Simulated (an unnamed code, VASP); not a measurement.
# SbAs in two plane-wave programs

Wanted: the spread between two codes on one cell, functional and k mesh. The cell comes out of the VASP series on this material, whose earlier steps may have relaxed, scaled or displaced it; both programs get it as it stands.

Calculated with the unnamed code; plane waves, with VASP 6.6.1 beside it; relaxation of cell and atoms at PBEsol.

## (1) The starting structure

It takes space group R3m (No. 160, trigonal). The conventional cell has a = 4.069 Å, b = 4.069 Å, c = 10.474 Å, α = 90.00°, β = 90.00°, γ = 120.00°. Nearest to Sb lie 6 As at 2.74 to 3.14 Å. As has 6 Sb at 2.74 to 3.14 Å nearest. Farther neighbours are not listed.

## (2) the unnamed code: relaxation of cell and atoms, PBEsol

The unnamed code runs on its default PAW (the set named soft_2) files.

The relaxed volume is the usual yardstick between codes: its relative difference is about their pressure difference at one cell divided by the bulk modulus.

File input.yaml:

```yaml
crystal:
  lattice:
    - [2.0343856291, 1.1745530906, 3.4912334031]
    - [-2.0343856291, 1.1745530906, 3.4912334031]
    - [0.0, -2.3491061811, 3.4912334031]
  atoms:
    - { symbol: Sb, position: [0.2338883674, 0.2338883674, 0.2338883674] }
    - { symbol: As, position: [0.7661096326, 0.7661096326, 0.7661096326] }
hamiltonian:
  xc: pbesol
  pseudopotentials: { kind: paw }
kpoints:
  mp_grid: { grid: [7, 7, 7] }
scf:
  occupations: { method: gaussian, width: 0.05 }
relax:
  f_tol: 0.01
  max_steps: 60
  cell: { stress_tol: 0.05 }
output:
  forces: true
  stress: true
  write_density: true
  write_potential: true
  elf: true
  volumetric_format: npy
```

Run with:

```sh
> dft run input.yaml --threads 4 --pin off --max-ram 9216MiB --backend cpu --events-out ev --progress --plain --runs-dir out
```

Numbers of over 12 decimals in the logs are rounded to 6 here.

Output:

```text
Engine: dft, aarch64-unknown-linux-gnu
Pseudopotentials: kind: paw
Pseudopotential: Sb, paw, valence charge 15, recommended cutoff 420 eV (normal), Sb.paw
Pseudopotential: As, paw, valence charge 15, recommended cutoff 420 eV (normal), As.paw
Functional definition: PBEsol
  exchange = pbesol_x
  correlation = pbesol_c
Crystal: 2 atoms, lattice volume = 50.054 Å³
Basis set: ecut = 420 eV, 965 PW (Γ), exchange–correlation on 60×60×60 points (8 copies of the dense FFT grid, shifted against one another)
Bands: 19, of which v1, the nominal top of the filled ones, is band 15 counted from 1 (14 counted from 0)
Symmetry: 6 space group operations
Space group: R3m (ITA 160), of the structure as read, at distance tolerance 3.7e-5 Å
k-points: 44 of 343 (time reversal used)
Non-local potential: Sb, projectors of the file, l = 0: 2, l = 1: 2, l = 2: 2, l = 3: 2
Non-local potential: As, projectors of the file, l = 0: 2, l = 1: 2, l = 2: 3, l = 3: 1
PAW form: soft (Blöchl's): semilocal exchange-correlation on the pseudo side does not see the compensation charge
PAW frozen core: Sb, regenerated for the run's functional, and the local potential with it (the file was generated under x = pbe(κ = 0.804, μ = 0.219515), c = pbe(β = 0.066725))
PAW frozen core: As, regenerated for the run's functional, and the local potential with it (the file was generated under x = pbe(κ = 0.804, μ = 0.219515), c = pbe(β = 0.066725))
PAW one-centre angular grid: Sb, 590 points (default); XC on 64 Gauss nodes
PAW one-centre angular grid: As, 590 points (default); XC on 64 Gauss nodes
Initial density: superposition of atomic densities (neutral atoms: chi_scale 0, normalization atom), corrected by the library's trained network
Initial wavefunctions: pseudopotential atomic-orbital guess
Functional: x = pbesol(κ = 0.804, μ = 0.123457), c = pbesol(β = 0.046)
SCF iter   1: F=—  HF=-11221.158557 eV  |F-HF|=—  |Δ(HF+E_count)|=         —  Δρ=3.26e-3  dr2=8.92e-3  ethr=1.77e-3  ⟨swp⟩=5.9  Hψ=4159  notcnv=0
preconditioner: auto → none  [insulator: Δε(μ)=0.371 eV  Ē_g=9.432 eV  σ=0.050 eV  W_gap=1.00  n_scr=14 (ndim 8)  ℏωp=16.6 eV  f_vac=0.002  D(μ)=0.00/eV (n_scr^D=0)  ε∞_Penn≈4.1]
SCF iter   2: F=—  HF=-11221.155235 eV  |F-HF|=—  |Δ(HF+E_count)|=   3.32e-3  Δρ=1.67e-3  dr2=2.08e-3  ethr=2.97e-5  ⟨swp⟩=1.9  Hψ=1352  notcnv=0
SCF iter   3: F=—  HF=-11221.154818 eV  |F-HF|=—  |Δ(HF+E_count)|=   4.17e-4  Δρ=4.98e-4  dr2=1.88e-4  ethr=6.92e-6  ⟨swp⟩=3.0  Hψ=1277  notcnv=0
SCF iter   4: F=—  HF=-11221.154758 eV  |F-HF|=—  |Δ(HF+E_count)|=   6.03e-5  Δρ=1.47e-4  dr2=9.63e-6  ethr=6.27e-7  ⟨swp⟩=2.0  Hψ=1276  notcnv=0
SCF iter   5: F=—  HF=-11221.154759 eV  |F-HF|=—  |Δ(HF+E_count)|=   1.35e-6  Δρ=4.16e-5  dr2=6.58e-7  ethr=3.21e-8  ⟨swp⟩=2.0  Hψ=1276  notcnv=0
SCF iter   6: F=-11221.154759 eV  HF=-11221.154759 eV  |F-HF|=1.00e-7  |Δ(HF+E_count)|=   1.33e-7  Δρ=1.56e-5  dr2=3.94e-8  ethr=3.33e-10  ⟨swp⟩=9.0  Hψ=5228  notcnv=0
SCF 1 converged in 6 iterations: F = -11221.154759 eV  dr2 = 3.94e-8
  Residual-converged pass: ⟨swp⟩=1.0  Hψ=1012  notcnv=0  max |occ|·‖R‖ = 7.0e-9 eV (tolerance 1.0e-8 eV)  dr2=3.94e-8  dr2_onsite=3.72e-9  max |Δocc| = 2.2e-16
  greatest PAW one-centre occupation: 0.999 electrons in one spin orbital (limit 2), on the As atom at site 1 (counted from 0), in its partial waves of l = 2
relax step   1: F+E_penalty+E_count = -11221.15475882 eV  Δ(F+E_penalty+E_count) = +0.000e0 eV  max|allowed force component| = 4.453e-2 eV/Å  Δτ_max = 0.0000 Å  P = -0.210 GPa  Ω = 50.054 Å³  (6 SCF iters, dr2 threshold 1.00e-7 eV, accepted)
[...]
relax step   2: F+E_penalty+E_count = -11221.15482823 eV  Δ(F+E_penalty+E_count) = -6.940e-5 eV  max|allowed force component| = 4.120e-2 eV/Å  Δτ_max = 0.0070 Å  P = +0.224 GPa  Ω = 49.902 Å³  energy of the carried Pulay correction = +3.145e-5 eV  (6 SCF iters, dr2 threshold 1.35e-7 eV, accepted)
[...]
relax step   3: F+E_penalty+E_count = -11221.15501203 eV  Δ(F+E_penalty+E_count) = -1.838e-4 eV  max|allowed force component| = 1.538e-3 eV/Å  Δτ_max = 0.0030 Å  P = +0.014 GPa  Ω = 49.992 Å³  energy of the carried Pulay correction = +1.284e-5 eV  (6 SCF iters, dr2 threshold 2.00e-7 eV, accepted)
[...]
relax step   4: F+E_penalty+E_count = -11221.15499730 eV  Δ(F+E_penalty+E_count) = +1.473e-5 eV  max|allowed force component| = 1.537e-3 eV/Å  Δτ_max = 0.0000 Å  P = +0.014 GPa  Ω = 49.992 Å³  stress off target by 2.29e-2 GPa  SCF on the basis re-selected at this cell (its energy is not comparable with the rows above)  (8 SCF iters)
basis re-selected at this cell: Δ(F+E_penalty+E_count) = +1.473e-5 eV, ΔP = +0.000 GPa vs the last step (what re-selecting the basis moved, of the pressure what is left beyond the Pulay correction that the steps carried, after the strain that the cell walked since its last selection, with what the two solves' SCF thresholds leave and, on support functions, any second-order correction that the steps lacked; it is no m [...]
SCF converged after 8 iterations
Free energy (F): -11221.154997 eV
Harris-Foulkes:  -11221.154997 eV  (|F-HF|=1.82e-12)
Internal energy: -11221.154997 eV  (E = F + TS)
E sigma→0 (E₀):  -11221.154997 eV
Fermi energy:    10.590771 eV
--- Per-component energies (eV) ---
  E_band       = -392.719148
  E_kinetic    = 310.237901
  E_local      = -3225.721743  (includes V_loc(G=0)·N_el)
  E_nonlocal   = -304.521903
  E_hartree    = 1632.496744
  E_xc         = -216.492719
  E_vxc        = -176.216865  (∫ρ·V_xc dr)
  E_paw        = -6291.766508  (= ΣΔE_a)
  E_vpaw       = -261.490031  (= ΣTr[D̂ρ^β])
  E_aug_tail   = 0.000006  (compensation charges beyond the density's cutoff)
  E_ewald      = -3126.685060
  E_core_change = 1.298286  (= ΣΔE_core)
  E_smearing   = -0.000000  (= −TS)
  E_closure    = 0.000000  (closes the sum)
  Σ components = -11221.154997   (vs F -11221.154997, Δ=0.00e0)
--- Forces (eV/Å), atoms counted from 1 ---
  atom   1  Sb    -0.00000000    -0.00000000    -0.00153728
  atom   2  As     0.00000000     0.00000000     0.00153729
  max |Σ_I F_I| component: 2.98e-9 eV/Å
--- Stress (GPa, compression-positive) ---
        0.009569      -0.000000       0.000000
       -0.000000       0.009569       0.000000
        0.000000       0.000000       0.022885
  P = ⅓ Tr σ = 0.0140 GPa (0.140 kbar)
--- Band table (eV; the first three rows and the last of 44) ---
  k-point 0: bands = [... 11 lower, 5.5033, 8.5641, 8.6971, 8.6971, 13.0985, 13.8148, 13.8148, 16.3225]
  k-point 1: bands = [... 11 lower, 4.5175, 8.5734, 8.6467, 9.1109, 12.8439, 13.1856, 13.2191, 15.7133]
  k-point 2: bands = [... 11 lower, 2.6681, 8.5771, 8.6011, 9.6188, 11.8344, 12.0380, 12.1105, 16.4405]
  k-point 43: bands = [... 11 lower, 1.1774, 7.0448, 8.5158, 9.5946, 11.7482, 11.8770, 13.9292, 17.6343]
--- Relaxed structure (3 steps of the walk, 3 accepted, 1 SCFs on fresh bases) ---
  F+E_penalty+E_count = -11221.15499730 eV   max|allowed force component| = 1.537e-3 eV/Å   (the final SCF, on the basis selected at the relaxed cell)
  cell:  # Å, volume = 49.9915 Å³
    - [2.032209, 1.173296, 3.494371]
    - [-2.032209, 1.173296, 3.494371]
    - [0.0, -2.346593, 3.494371]
  atoms:
    - { symbol: Sb, position: [0.233507, 0.233507, 0.233507] }
    - { symbol: As, position: [0.766491, 0.766491, 0.766491] }
```

Wall time 3.7 s (4 threads of Arm Neoverse V2, shared host); peak memory 0.4 GiB; 13 s of CPU time.

## (3) VASP: relaxation of cell and atoms, PBEsol

The same cell, functional, mesh and smearing now go to VASP, with its own data sets and cutoff.

Lines of VASP's logs that name or quote its potential files are left out.

File INCAR:

```
SYSTEM = SbAs
PREC = Accurate
ENCUT = 400
EDIFF = 1E-06
NELM = 100
ISMEAR = 0
SIGMA = 0.05
LREAL = .FALSE.
ALGO = Normal
GGA = PS
NBANDS = 11
LORBIT = 11
LWAVE = .FALSE.
LCHARG = .FALSE.
KPAR = 2
IBRION = 2
NSW = 60
ISIF = 3
EDIFFG = -0.01
```

File POSCAR:

```
SbAs
1.0
    2.0343856291      1.1745530906      3.4912334031
   -2.0343856291      1.1745530906      3.4912334031
    0.0000000000     -2.3491061811      3.4912334031
Sb As
1 1
Direct
    0.2338883674      0.2338883674      0.2338883674
    0.7661096326      0.7661096326      0.7661096326
```

File KPOINTS:

```
Automatic mesh
0
Gamma
7 7 7
0 0 0
```

Potentials, in the order of the species: Sb and As (PBE family, release 64).

Run with:

```sh
> mpirun -np 2 vasp_std
```

Output:

```text
[banner, memory and clock lines left out]
running    2 mpi-ranks, on    1 nodes
 distrk:  each k-point on    1 cores,    2 groups
 distr:  one band on    1 cores,    1 groups

 POSCAR found type information on POSCAR SbAs
 POSCAR found :  2 types and       2 ions
|                                                                             |
|               ----> ADVICE to this user running VASP <----                  |
|                                                                             |
|     You enforced a specific xc type in the INCAR file but a different       |
|     [... a line on the potential file left out ...]
|     I HOPE YOU KNOW WHAT YOU ARE DOING!                                     |
|                                                                             |

 LDA part: xc-table for (Slater+PW92), standard interpolation
 POSCAR, INCAR and KPOINTS ok, starting setup
 FFT: planning ... GRIDC
 FFT: planning ... GRID_SOFT
 FFT: planning ... GRID
 WAVECAR not read
 entering main loop
       N       E                     dE             d eps       ncg     rms          rms(c)
DAV:   1     0.287569215684E+02    0.28757E+02   -0.33363E+03   968   0.593E+02
DAV:   2    -0.811756852353E+01   -0.36874E+02   -0.35864E+02  1369   0.108E+02
DAV:   3    -0.977575869712E+01   -0.16582E+01   -0.16530E+01  1169   0.255E+01
DAV:   4    -0.978784645430E+01   -0.12088E-01   -0.12086E-01  1110   0.257E+00
DAV:   5    -0.978795395934E+01   -0.10751E-03   -0.10751E-03  1108   0.261E-01    0.312E+00
DAV:   6    -0.972475421437E+01    0.63200E-01   -0.21367E-01  1022   0.161E+00    0.189E+00
DAV:   7    -0.971928224796E+01    0.54720E-02   -0.29113E-02  1121   0.836E-01    0.656E-01
DAV:   8    -0.971795681319E+01    0.13254E-02   -0.34209E-03  1013   0.282E-01    0.817E-02
DAV:   9    -0.971793849932E+01    0.18314E-04   -0.50244E-04  1058   0.121E-01    0.453E-02
DAV:  10    -0.971793908453E+01   -0.58521E-06   -0.24363E-05  1127   0.319E-02    0.214E-02
DAV:  11    -0.971793811880E+01    0.96574E-06   -0.14646E-05  1043   0.155E-02    0.367E-03
DAV:  12    -0.971793797058E+01    0.14821E-06   -0.10684E-06   538   0.639E-03
   1 F= -.97179380E+01 E0= -.97179380E+01  d E =-.971794E+01
 curvature:   0.00 expect dE= 0.000E+00 dE for cont linesearch  0.000E+00
 trial: gam= 0.00000 g(F)=  0.137E-05 g(S)=  0.158E-05 ort = 0.000E+00 (trialstep = 0.100E+01)
 search vector abs. value=  0.295E-05
 reached required accuracy - stopping structural energy minimisation
```

From OUTCAR (step 3):

```text
ion  position               nearest neighbor table
   1  0.234  0.234  0.234-   2 2.74   2 2.74   2 2.74   2 3.14   2 3.14   2 3.14
   2  0.766  0.766  0.766-   1 2.74   1 2.74   1 2.74   1 3.14   1 3.14   1 3.14

  LATTYP: Found a trigonal (rhomboedric) cell.
 ALAT       =     4.2079698817
 COS(alpha) =     0.5325326224

 Subroutine GETGRP returns: Found  6 space group operations
 (whereof  6 operations were pure point group operations)

The static configuration has the point symmetry C_3v.

 Found     44 irreducible k-points:

   k-points           NKPTS =     44   k-points in BZ     NKDIM =     44   number of bands    NBANDS=     11

   dimension x,y,z NGX =    28 NGY =   28 NGZ =   28
   dimension x,y,z NGXF=    56 NGYF=   56 NGZF=   56

   ENCUT  =  400.0 eV  29.40 Ry    5.42 a.u.   6.86  6.86  6.86*2*pi/ulx,y,z

   NELECT =      10.0000    total number of electrons

 k-points in reciprocal lattice and weights: Automatic mesh
   0.00000000  0.00000000  0.00000000       0.003
   0.14285714  0.00000000  0.00000000       0.017
   0.28571429  0.00000000  0.00000000       0.017
   0.42857143  0.00000000  0.00000000       0.017
   0.14285714  0.14285714  0.00000000       0.017
   0.28571429  0.14285714  0.00000000       0.035
   0.42857143  0.14285714  0.00000000       0.035
  -0.42857143  0.14285714 -0.00000000       0.035
  -0.28571429  0.14285714 -0.00000000       0.035
[...]
0.42857143  0.42857143  0.42857143       0.006
  -0.42857143  0.42857143  0.42857143       0.017

 average (electrostatic) potential at core
       1 -86.2800       2 -48.1734

 E-fermi :   6.6027

 k-point     1 :       0.0000    0.0000    0.0000
  band No.  band energies     occupation
      1      -7.2122      2.00000
      2       1.5391      2.00000
      3       4.5867      2.00000
      4       4.7147      2.00000
      5       4.7147      2.00000
      6       9.1330      0.00000
      7       9.8358      0.00000
      8       9.8358      0.00000
      9      12.2650      0.00000
     10      12.2650      0.00000
    ...

 k-point     2 :       0.1429    0.0000    0.0000
  band No.  band energies     occupation
      1      -6.9693      2.00000
      2       0.5465      2.00000
      3       4.5977      2.00000
      4       4.6674      2.00000
      5       5.1387      2.00000
      6       8.8633      0.00000
      7       9.2051      0.00000
      8       9.2299      0.00000
      9      11.6918      0.00000
     10      12.3188      0.00000
    ...

 k-point     3 :       0.2857    0.0000    0.0000
  band No.  band energies     occupation
      1      -6.2578      2.00000
      2      -1.3078      2.00000
      3       4.6053      2.00000
      4       4.6338      2.00000
      5       5.6476      2.00000
      6       7.8534      0.00000
      7       8.0470      0.00000
      8       8.1098      0.00000
      9      12.4259      0.00000
     10      13.2708      0.00000
    ...

  Total       -0.0022297     -0.0022297     -0.0074587      0.0000000     -0.0000000      0.0000000
  in kB       -0.0713715     -0.0713715     -0.2387476      0.0000000     -0.0000000      0.0000000
  external PRESSURE =      -0.1271636 kB  Pullay stress =       0.0000000 kB

  energy-cutoff  :      400.00
  volume of cell :       50.05
      direct lattice vectors                 reciprocal lattice vectors
     2.034385629  1.174553091  3.491233403     0.245774446  0.141897942  0.095477241
    -2.034385629  1.174553091  3.491233403    -0.245774446  0.141897942  0.095477241
     0.000000000 -2.349106181  3.491233403     0.000000000 -0.283795885  0.095477241

 POSITION                                       TOTAL-FORCE (eV/Angst)
 -----------------------------------------------------------------------------------
      0.00000      0.00000      2.44968         0.000000      0.000000      0.003765
      0.00000      0.00000      8.02400         0.000000     -0.000000     -0.003765
 -----------------------------------------------------------------------------------
    total drift:                               -0.000000     -0.000000      0.000060

  FREE ENERGIE OF THE ION-ELECTRON SYSTEM (eV)
  ---------------------------------------------------
  free  energy   TOTEN  =        -9.7179379706 eV

  energy  without entropy=       -9.7179379703  energy(sigma->0) =       -9.71793797

 reached required accuracy - stopping structural energy minimisation

 total charge
# of ion       s       p       d       tot
------------------------------------------
    1        1.229   1.096   0.046   2.371
    2        1.297   1.378   0.038   2.712
--------------------------------------------------
tot          2.526   2.474   0.084   5.084

[... 3 further parts left out ...]
```

The run keeps the 6 symmetry operations of its start, so it cannot find a distortion of lower symmetry.

## (4) Side by side

Known differences besides the PAW data sets themselves: both relaxations stop at a tolerance, which leaves soft axes loose, and VASP keeps its plane-wave basis; the data sets hold 30 valence electrons in the unnamed code (default PAW (the set named soft_2) files) and 10 in VASP; the cutoff is 420 eV in the unnamed code and 400 eV in VASP; the unnamed code makes its cores anew for this functional, VASP keeps those of its PBE data sets; VASP leaves aspherical gradient terms in its spheres out (LASPH is not set), the unnamed code keeps them; the unnamed code adds a Pulay correction to the stress that steers its cell, VASP none. Total energies have different zeros and are not compared.

The two programs side by side:

```
                                         quantity  unnamed  VASP  difference
                                      volume (Å³)   49.99  50.05     -0.12 %
edge a after relaxation, in the typed setting (Å)   4.209  4.208     +0.03 %
```

The walks stopped with 0.01 GPa left in the unnamed code and -0.01 GPa in VASP; each walk ends within a tolerance, so the volume difference is uncertain by about these residues over the bulk modulus, most in soft cells.

## (5) Results

```
difference in volume (relaxation of cell and atoms, PBEsol) : -0.12 %
```

What this shows: The difference in volume is -0.12 % (relaxation of cell and atoms, PBEsol), within the 1.2 % picked in this series as the mark of a large difference, as far as the stopping tolerances let one tell. Differences of this kind measure data sets and numerical settings, not the functional's error against experiment.

[Lines on the potential files, build, host, timing and source positions are cut from VASP's logs without a mark.]

[Logs are printed without paths, hosts, clocks, repeated set-up lines and the standing remarks that a program may print on its own settings, such as how far it seeks lower states.]

[Hosts, paths, dates, database ids (printed as entryN), source tags and the programs' standing remarks are cut or masked in the printed files.]
